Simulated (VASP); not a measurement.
Here is a VASP 6.6.1 calculation.

INCAR

```
  PREC = Accurate
  ENCUT = 520
  EDIFF = 1E-6
  ISMEAR = 0
  SIGMA = 0.1
  LREAL = Auto
  LASPH = T
  NELM = 60
  ALGO = Fast
  ISIF = 2
  LWAVE = F
  LCHARG = F
  GGA = PE
  NBANDS = 110
```

The input KPOINTS:

```
Automatic mesh
0
Gamma
  2 2 2
```

The input POSCAR:

```
Ca8Cl8F7
1.0
    7.8919660000      0.0000000000      0.0000000000
    0.0000000000      7.8919660000      0.0000000000
    0.0000000000      0.0000000000      6.9090170000
Ca Cl F
8 8 7
Direct
    0.1204312081      0.1208123552      0.1991726175
    0.3786073077      0.3789936500      0.8004244309
    0.1245347484      0.6272131684      0.1856081697
    0.3696066354      0.8651461499      0.7862900033
    0.6342764274      0.1298101132      0.2133060318
    0.8722081418      0.3748779455      0.8139904707
    0.6221936334      0.6214495856      0.1995839640
    0.8779689370      0.8772152592      0.8000140975
    0.1275101793      0.1303148037      0.6496171597
    0.3691086606      0.3719035282      0.3499743885
    0.1189230922      0.6185482806      0.6493298540
    0.3670931933      0.8687403113      0.3622914808
    0.6306706086      0.1323130383      0.6373071596
    0.8808641598      0.3804941633      0.3502677733
    0.6245476729      0.6256713473      0.6456134064
    0.8737479356      0.8748665415      0.3539788656
    0.4350163191      0.0643982754     -0.0001964100
    0.1329828334      0.3664310008     -0.0001997390
    0.3748721168      0.6271934015     -0.0033554701
    0.1240162464      0.8795421825     -0.0016210700
    0.8722220800      0.1245419709      0.0029532421
    0.6198790010      0.3754041769      0.0012100129
    0.8724068249      0.6270114443     -0.0002027785
```

Potentials or basis: VASP PAW PBE potentials, release 64 (Ca_sv, Cl, F).

Launch:

```console
$ cat potpaw_PBE.64/Ca_sv/POTCAR potpaw_PBE.64/Cl/POTCAR potpaw_PBE.64/F/POTCAR > POTCAR
$ mpirun -np 1 vasp_std > vasp.out
```

(1) Estimate the largest force.

(2) Estimate the pressure.

(3) What does it give for the band gap on the k mesh?

## Answers

(1) 1.142 eV/Å.

(2) -0.4 GPa.

(3) none (metal or under the smearing width).

Caveat: the k mesh is coarse (spacing up to 0.45 Å⁻¹), so the values aren't converged; an odd number of electrons without spin polarisation forces a metal; a magnetic or distorted state may lie lower.

The PBE single point behind this (23 atoms in its input) took 22 min of wall time on one MPI rank of Intel Xeon Platinum 8259CL (Skylake/Cascade Lake). The host was shared with other jobs, which can slow a run.
